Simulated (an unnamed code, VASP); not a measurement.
# CoO: VASP beside the unnamed code

Aim: how closely do two programs agree when they are given the same cell, functional and k mesh? The cell is taken from a series of runs on this material, whose earlier steps may have relaxed, scaled, displaced or heated it; both programs get it as it stands.

Method: plane waves, with VASP 6.6.1 beside it; PBEsol, in the unnamed code.

**1. Set-up**

Symmetry: Fm-3m, No. 225, cubic system. The conventional cell has a = 4.037 Å, b = 4.037 Å, c = 4.037 Å, α = 90.00°, β = 90.00°, γ = 90.00°. Co has 6 O at 2.02 Å nearest. O has 6 Co at 2.02 Å nearest. Farther neighbours and most contacts between anions are not listed. That group holds within 0.01 Å; judged at 0.001 Å it is R-3m (No. 166).

As a file:

```cif
data_structure
_symmetry_space_group_name_H-M 'Fm-3m'
_symmetry_Int_Tables_number 225
_cell_length_a 4.0371
_cell_length_b 4.0371
_cell_length_c 4.0371
_cell_angle_alpha 90.000
_cell_angle_beta 90.000
_cell_angle_gamma 90.000
_cell_volume 65.80
loop_
_atom_site_label
_atom_site_type_symbol
_atom_site_symmetry_multiplicity
_atom_site_Wyckoff_symbol
_atom_site_fract_x
_atom_site_fract_y
_atom_site_fract_z
_atom_site_occupancy
Co1 Co 4 a 0.00000 0.00000 0.00000 1
O1 O 4 b 0.00000 0.00000 0.50000 1
```

**2. VASP: elastic constants, PBEsol**

Elastic constants are differences of stresses under small strains, so they test the stress and the mesh.

Lines of VASP's logs that name or quote its potential files are left out.

INCAR

```
SYSTEM = CoO
PREC = Accurate
ENCUT = 600
EDIFF = 1E-08
NELM = 120
ISMEAR = 0
SIGMA = 0.02
LREAL = .FALSE.
ALGO = Normal
GGA = PS
NBANDS = 21
LASPH = .TRUE.
LORBIT = 11
LWAVE = .FALSE.
LCHARG = .FALSE.
ISIF = 3
IBRION = 6
NFREE = 2
POTIM = 0.015
NSW = 1
GGA_COMPAT = .FALSE.
KPAR = 2
```

POSCAR

```
CoO
1.0
    2.0218736638      4.0393017827      2.0218736638
    4.0393017827      2.0218736638      2.0218736638
    4.0393017827      4.0393017827      0.0044455449
Co O
2 2
Direct
    0.0000000000      0.0000000000      0.0000000000
    0.0000000000      0.0000000000      0.5000000000
    0.5000000000      0.5000000000      0.7500000000
    0.5000000000      0.5000000000      0.2500000000
```

KPOINTS

```
Automatic mesh
0
Gamma
9 9 9
0 0 0
```

PAW data sets: Co and O (PBE family, release 64).

Run with:

```console
> mpirun -np 2 vasp_std
```

Numbers of over 12 decimals in the logs are rounded to 6 here.

Output:

```text
[banner, memory and clock lines left out]
running    2 mpi-ranks, on    1 nodes
 distrk:  each k-point on    1 cores,    2 groups
 distr:  one band on    1 cores,    1 groups

 POSCAR found type information on POSCAR CoO
 POSCAR found :  2 types and       4 ions
|                                                                             |
|               ----> ADVICE to this user running VASP <----                  |
|                                                                             |
|     You enforced a specific xc type in the INCAR file but a different       |
|     [... a line on the potential file left out ...]
|     I HOPE YOU KNOW WHAT YOU ARE DOING!                                     |
|                                                                             |

 LDA part: xc-table for (Slater+PW92), standard interpolation
 POSCAR, INCAR and KPOINTS ok, starting setup
 FFT: planning ... GRIDC
 FFT: planning ... GRID_SOFT
 FFT: planning ... GRID
 WAVECAR not read
 entering main loop
       N       E                     dE             d eps       ncg     rms          rms(c)
DAV:   1     0.262184675996E+03    0.26218E+03   -0.15898E+04  3594   0.203E+03
DAV:   2    -0.271755601069E+01   -0.26490E+03   -0.24593E+03  3645   0.400E+02
DAV:   3    -0.305632998863E+02   -0.27846E+02   -0.26479E+02  4185   0.149E+02
DAV:   4    -0.313926394767E+02   -0.82934E+00   -0.82402E+00  4139   0.270E+01
DAV:   5    -0.314185494290E+02   -0.25910E-01   -0.25889E-01  4720   0.444E+00    0.207E+01
DAV:   6    -0.295979682656E+02    0.18206E+01   -0.27324E+01  4991   0.850E+01    0.168E+01
DAV:   7    -0.275620994335E+02    0.20359E+01   -0.87082E+00  4850   0.649E+01    0.835E+00
DAV:   8    -0.275450320852E+02    0.17067E-01   -0.11609E+00  4712   0.132E+01    0.117E+00
DAV:   9    -0.275356941936E+02    0.93379E-02   -0.53897E-02  4155   0.221E+00    0.300E-01
DAV:  10    -0.275343951878E+02    0.12990E-02   -0.78380E-03  4819   0.111E+00    0.865E-02
DAV:  11    -0.275343821003E+02    0.13088E-04   -0.19191E-04  5683   0.159E-01    0.290E-02
DAV:  12    -0.275343725036E+02    0.95967E-05   -0.48999E-05  4846   0.120E-01    0.547E-03
DAV:  13    -0.275343724887E+02    0.14867E-07   -0.27568E-06  4980   0.141E-02    0.158E-03
DAV:  14    -0.275343724629E+02    0.25835E-07   -0.79889E-08  4222   0.302E-03    0.106E-03
DAV:  15    -0.275343724255E+02    0.37312E-07   -0.77251E-09  2716   0.196E-03    0.154E-04
DAV:  16    -0.275343724278E+02   -0.22396E-08   -0.12674E-08  2400   0.908E-04
   1 F= -.27534372E+02 E0= -.27534025E+02  d E =-.694220E-03
[... from here on, the cycles between the ionic steps are left out ...]
   2 F= -.27525033E+02 E0= -.27524689E+02  d E =-.687059E-03
   9 F= -.27533729E+02 E0= -.27533359E+02  d E =-.739786E-03
  10 F= -.27533629E+02 E0= -.27533301E+02  d E =-.654694E-03
  11 F= -.27533729E+02 E0= -.27533359E+02  d E =-.739725E-03
  12 F= -.27533629E+02 E0= -.27533301E+02  d E =-.654674E-03
  13 F= -.27533729E+02 E0= -.27533359E+02  d E =-.739730E-03
  14 F= -.27533880E+02 E0= -.27533535E+02  d E =-.690169E-03
  15 F= -.27533880E+02 E0= -.27533535E+02  d E =-.690170E-03
  16 F= -.27534148E+02 E0= -.27533801E+02  d E =-.693822E-03
 Finite differences progress:
  Degree of freedom:   8/  8
  Displacement:        1/  2
  Total:              15/ 16
 bond charge predicted
       N       E                     dE             d eps       ncg     rms          rms(c)
DAV:   1    -0.275285747181E+02    0.55735E-02   -0.33923E+00  8610   0.130E+01    0.367E-01
DAV:   2    -0.275444359495E+02   -0.15861E-01   -0.97603E-02 12170   0.485E+00    0.146E+00
DAV:   3    -0.275349489295E+02    0.94870E-02   -0.30591E-02 12315   0.353E+00    0.236E-01
DAV:   4    -0.275342602987E+02    0.68863E-03   -0.10855E-03 11816   0.452E-01    0.171E-01
DAV:   5    -0.275341653974E+02    0.94901E-04   -0.49276E-04 12916   0.379E-01    0.414E-02
DAV:   6    -0.275341515754E+02    0.13822E-04   -0.75392E-05 11458   0.136E-01    0.182E-02
DAV:   7    -0.275341488290E+02    0.27464E-05   -0.12699E-05 13869   0.625E-02    0.941E-03
DAV:   8    -0.275341482620E+02    0.56699E-06   -0.22094E-06 11103   0.201E-02    0.365E-03
DAV:   9    -0.275341481999E+02    0.62118E-07   -0.38935E-07 12035   0.873E-03    0.155E-03
DAV:  10    -0.275341481910E+02    0.88621E-08   -0.34082E-08  7842   0.316E-03
  17 F= -.27534148E+02 E0= -.27533801E+02  d E =-.693820E-03
 Finite differences progress:
  Degree of freedom:   8/  8
  Displacement:        2/  2
  Total:              16/ 16
```

Parts of OUTCAR (step 2):

```text
ion  position               nearest neighbor table
   1  0.000  0.000  0.000-   4 2.02   3 2.02   4 2.02   3 2.02   4 2.02   3 2.02   2 2.86   2 2.86
                             2 2.86   2 2.86   2 2.86   2 2.86
   2  0.000  0.000  0.500-   3 2.02   3 2.02   4 2.02   3 2.02   4 2.02   4 2.02   1 2.86   1 2.86
                             1 2.86   1 2.86   1 2.86   1 2.86
   3  0.500  0.500  0.750-   1 2.02   1 2.02   2 2.02   1 2.02   2 2.02   2 2.02
   4  0.500  0.500  0.250-   2 2.02   1 2.02   2 2.02   1 2.02   2 2.02   1 2.02

  LATTYP: Found a trigonal (rhomboedric) cell.
 ALAT       =     4.9489296940
 COS(alpha) =     0.8338219834

 Subroutine GETGRP returns: Found 12 space group operations
 (whereof 12 operations were pure point group operations)

The static configuration has the point symmetry D_3d.

 Found     85 irreducible k-points:

   k-points           NKPTS =     85   k-points in BZ     NKDIM =     85   number of bands    NBANDS=     21

   dimension x,y,z NGX =    40 NGY =   40 NGZ =   48
   dimension x,y,z NGXF=    80 NGYF=   80 NGZF=   96

   ENCUT  =  600.0 eV  44.10 Ry    6.64 a.u.   9.88  9.88 11.41*2*pi/ulx,y,z

   NELECT =      30.0000    total number of electrons

 k-points in reciprocal lattice and weights: Automatic mesh
   0.00000000  0.00000000  0.00000000       0.001
   0.11111111  0.00000000  0.00000000       0.008
   0.22222222  0.00000000 -0.00000000       0.008
   0.33333333  0.00000000  0.00000000       0.008
   0.44444444  0.00000000 -0.00000000       0.008
   0.11111111  0.11111111  0.00000000       0.008
   0.22222222  0.11111111  0.00000000       0.016
   0.33333333  0.11111111  0.00000000       0.016
   0.44444444  0.11111111  0.00000000       0.016
[...]
20      16.4138      0.00000
     21      21.0567      0.00000

  Total       -0.0198715     -0.0358683     -0.0358683     -0.0011761     -0.0015592     -0.0011794
  in kB       -0.9677645     -1.7468284     -1.7468284     -0.0572775     -0.0759357     -0.0574365
  external PRESSURE =      -1.4871405 kB  Pullay stress =       0.0000000 kB

  energy-cutoff  :      600.00
  volume of cell :       32.90
      direct lattice vectors                 reciprocal lattice vectors
     2.021873664  4.039301783  2.021873664    -0.247976613  0.247703997  0.247703997
     4.039301783  2.021873664  2.021873664     0.247703997 -0.247976613  0.247703997
     4.039301783  4.039301783  0.004445545     0.123988306  0.123988306 -0.371692303

 POSITION                                       TOTAL-FORCE (eV/Angst)
 -----------------------------------------------------------------------------------
      0.00000      0.00000      0.00000         0.001560      0.000815      0.000815
      2.01965      2.01965      0.00222        -0.005696      0.001357      0.001357
      6.04506      6.06006      2.02521         0.029888      0.009929      0.009929
      4.04041      4.04041      2.02299        -0.025752     -0.012102     -0.012102
 -----------------------------------------------------------------------------------
    total drift:                                0.000105      0.000038      0.000031

  FREE ENERGIE OF THE ION-ELECTRON SYSTEM (eV)
  ---------------------------------------------------
  free  energy   TOTEN  =       -27.5341481910 eV

  energy  without entropy=      -27.5334543706  energy(sigma->0) =      -27.53380128

  SYMMETRIZED ELASTIC MODULI (kBar)
 Direction    XX          YY          ZZ          XY          YZ          ZX
 --------------------------------------------------------------------------------
 XX        4101.6198   1848.3376   1848.3376     14.6295    -10.2963     14.6293
 YY        1848.3376   4101.6198   1848.3376     14.6293     14.6295    -10.2963
 ZZ        1848.3376   1848.3376   4101.6198    -10.2963     14.6293     14.6295
 XY          14.6295     14.6293    -10.2963    311.9930     -5.2785     -5.2785
 YZ         -10.2963     14.6295     14.6293     -5.2785    311.9930     -5.2785
 ZX          14.6293    -10.2963     14.6295     -5.2785     -5.2785    311.9930
 --------------------------------------------------------------------------------

 Eigenvectors and eigenvalues of the dynamical matrix
 ----------------------------------------------------

   1 f  =   10.083256 THz    63.354965 2PiTHz  336.341211 cm-1    41.700977 meV
             X         Y         Z           dx          dy          dz
      0.000000  0.000000  0.000000     0.000000    0.000000   -0.000000
      2.019651  2.019651  0.002223     0.000000    0.000000   -0.000000
      6.060064  6.060064  2.025208     0.408248    0.408248    0.408248
      4.040413  4.040413  2.022985    -0.408248   -0.408248   -0.408248

   2 f  =    6.146779 THz    38.621349 2PiTHz  205.034466 cm-1    25.421022 meV
             X         Y         Z           dx          dy          dz
      0.000000  0.000000  0.000000    -0.408248   -0.408248   -0.408248
      2.019651  2.019651  0.002223     0.408248    0.408248    0.408248
      6.060064  6.060064  2.025208    -0.000000    0.000000    0.000000
      4.040413  4.040413  2.022985    -0.000000   -0.000000    0.000000

   3 f  =    5.855273 THz    36.789762 2PiTHz  195.310868 cm-1    24.215451 meV
             X         Y         Z           dx          dy          dz
      0.000000  0.000000  0.000000     0.000000   -0.000000    0.000000
      2.019651  2.019651  0.002223    -0.000000    0.000000   -0.000000
      6.060064  6.060064  2.025208     0.577073   -0.273051   -0.304022
      4.040413  4.040413  2.022985    -0.577073    0.273051    0.304022

   4 f  =    5.855273 THz    36.789762 2PiTHz  195.310868 cm-1    24.215451 meV
             X         Y         Z           dx          dy          dz
      0.000000  0.000000  0.000000    -0.000000    0.000000   -0.000000
      2.019651  2.019651  0.002223     0.000000   -0.000000    0.000000
      6.060064  6.060064  2.025208    -0.017881    0.508701   -0.490820
      4.040413  4.040413  2.022985     0.017881   -0.508701    0.490820

   5 f  =    5.820552 THz    36.571608 2PiTHz  194.152721 cm-1    24.071859 meV
             X         Y         Z           dx          dy          dz
      0.000000  0.000000  0.000000     0.459452   -0.532510    0.073057
      2.019651  2.019651  0.002223    -0.459452    0.532510   -0.073057
      6.060064  6.060064  2.025208    -0.000000    0.000000    0.000000
      4.040413  4.040413  2.022985     0.000000   -0.000000   -0.000000

   6 f  =    5.820552 THz    36.571608 2PiTHz  194.152721 cm-1    24.071859 meV
             X         Y         Z           dx          dy          dz
      0.000000  0.000000  0.000000     0.349624    0.223085   -0.572709
      2.019651  2.019651  0.002223    -0.349624   -0.223085    0.572709
      6.060064  6.060064  2.025208     0.000000   -0.000000   -0.000000
      4.040413  4.040413  2.022985    -0.000000    0.000000    0.000000

   7 f  =    2.858953 THz    17.963332 2PiTHz   95.364408 cm-1    11.823674 meV
             X         Y         Z           dx          dy          dz
      0.000000  0.000000  0.000000     0.149110    0.117217   -0.266327
      2.019651  2.019651  0.002223     0.149110    0.117217   -0.266327
      6.060064  6.060064  2.025208    -0.285930   -0.224772    0.510703
      4.040413  4.040413  2.022985    -0.285930   -0.224772    0.510703

   8 f  =    2.858953 THz    17.963332 2PiTHz   95.364408 cm-1    11.823674 meV
             X         Y         Z           dx          dy          dz
      0.000000  0.000000  0.000000    -0.221439    0.239853   -0.018414
      2.019651  2.019651  0.002223    -0.221439    0.239853   -0.018414
      6.060064  6.060064  2.025208     0.424627   -0.459936    0.035310
      4.040413  4.040413  2.022985     0.424627   -0.459936    0.035310

   9 f  =    0.073190 THz     0.459868 2PiTHz    2.441365 cm-1     0.302690 meV
             X         Y         Z           dx          dy          dz
      0.000000  0.000000  0.000000    -0.385863   -0.385863   -0.385863
      2.019651  2.019651  0.002223    -0.385863   -0.385863   -0.385863
      6.060064  6.060064  2.025208    -0.133329   -0.133329   -0.133329
      4.040413  4.040413  2.022985    -0.133329   -0.133329   -0.133329

  10 f/i=    0.000990 THz     0.006219 2PiTHz    0.033017 cm-1     0.004094 meV
             X         Y         Z           dx          dy          dz
      0.000000  0.000000  0.000000    -0.101157    0.485174   -0.384017
      2.019651  2.019651  0.002223    -0.101157    0.485174   -0.384017
      6.060064  6.060064  2.025208    -0.052753    0.253014   -0.200262
      4.040413  4.040413  2.022985    -0.052753    0.253014   -0.200262

  11 f/i=    0.000990 THz     0.006219 2PiTHz    0.033017 cm-1     0.004094 meV
             X         Y         Z           dx          dy          dz
      0.000000  0.000000  0.000000     0.501828   -0.163309   -0.338519
      2.019651  2.019651  0.002223     0.501828   -0.163309   -0.338519
      6.060064  6.060064  2.025208     0.261699   -0.085164   -0.176535
      4.040413  4.040413  2.022985     0.261699   -0.085164   -0.176535

  12 f/i=    0.492073 THz     3.091784 2PiTHz   16.413780 cm-1     2.035048 meV
             X         Y         Z           dx          dy          dz
      0.000000  0.000000  0.000000    -0.133329   -0.133329   -0.133329
      2.019651  2.019651  0.002223    -0.133329   -0.133329   -0.133329
      6.060064  6.060064  2.025208     0.385863    0.385863    0.385863
      4.040413  4.040413  2.022985     0.385863    0.385863    0.385863

 ELASTIC MODULI CONTR FROM IONIC RELAXATION (kBar)
 Direction    XX          YY          ZZ          XY          YZ          ZX
 --------------------------------------------------------------------------------
 XX           0.0000      0.0000      0.0000      0.0000      0.0000      0.0000
 YY           0.0000      0.0000      0.0000      0.0000      0.0000      0.0000
 ZZ           0.0000      0.0000      0.0000      0.0000      0.0000      0.0000
 XY           0.0000      0.0000      0.0000      0.0000      0.0000      0.0000
 YZ           0.0000      0.0000      0.0000      0.0000      0.0000      0.0000
 ZX           0.0000      0.0000      0.0000      0.0000      0.0000      0.0000
 --------------------------------------------------------------------------------

 TOTAL ELASTIC MODULI (kBar)
 Direction    XX          YY          ZZ          XY          YZ          ZX
 --------------------------------------------------------------------------------
 XX        4101.6198   1848.3376   1848.3376     14.6295    -10.2963     14.6293
 YY        1848.3376   4101.6198   1848.3376     14.6293     14.6295    -10.2963
 ZZ        1848.3376   1848.3376   4101.6198    -10.2963     14.6293     14.6295
 XY          14.6295     14.6293    -10.2963    311.9930     -5.2785     -5.2785
 YZ         -10.2963     14.6295     14.6293     -5.2785    311.9930     -5.2785
 ZX          14.6293    -10.2963     14.6295     -5.2785     -5.2785    311.9930
 --------------------------------------------------------------------------------

 total charge
# of ion       s       p       d       tot
------------------------------------------
    1        0.329   0.449   7.450   8.228
    2        0.329   0.449   7.450   8.228
    3        1.545   3.427   0.000   4.972
    4        1.545   3.427   0.000   4.972
--------------------------------------------------
tot          3.748   7.753  14.900  26.400
```

This run has no spin polarisation, so a moment on Co, if there is one, isn't seen. With imaginary modes the cell is no minimum, so the ionic parts of its dielectric, piezoelectric and elastic tensors have no meaning. Oxides and halides of Co are often magnetic insulators, and a metal at this level, without U or exact exchange, may be an artefact.

Levels, forces or a CONTCAR printed for this step are those of its last displaced cell, not of the structure at rest.

(Part 1 of 2 ends here.)

[Lines on the potential files, build, host, timing and source positions are cut from VASP's logs without a mark.]

[Logs are printed without paths, hosts, clocks, repeated set-up lines and the standing remarks that a program may print on its own settings, such as how far it seeks lower states.]

[Hosts, paths, dates, database ids (printed as entryN), source tags and the programs' standing remarks are cut or masked in the printed files.]

[VASP runs that did not converge can be left out without a line of their own.]
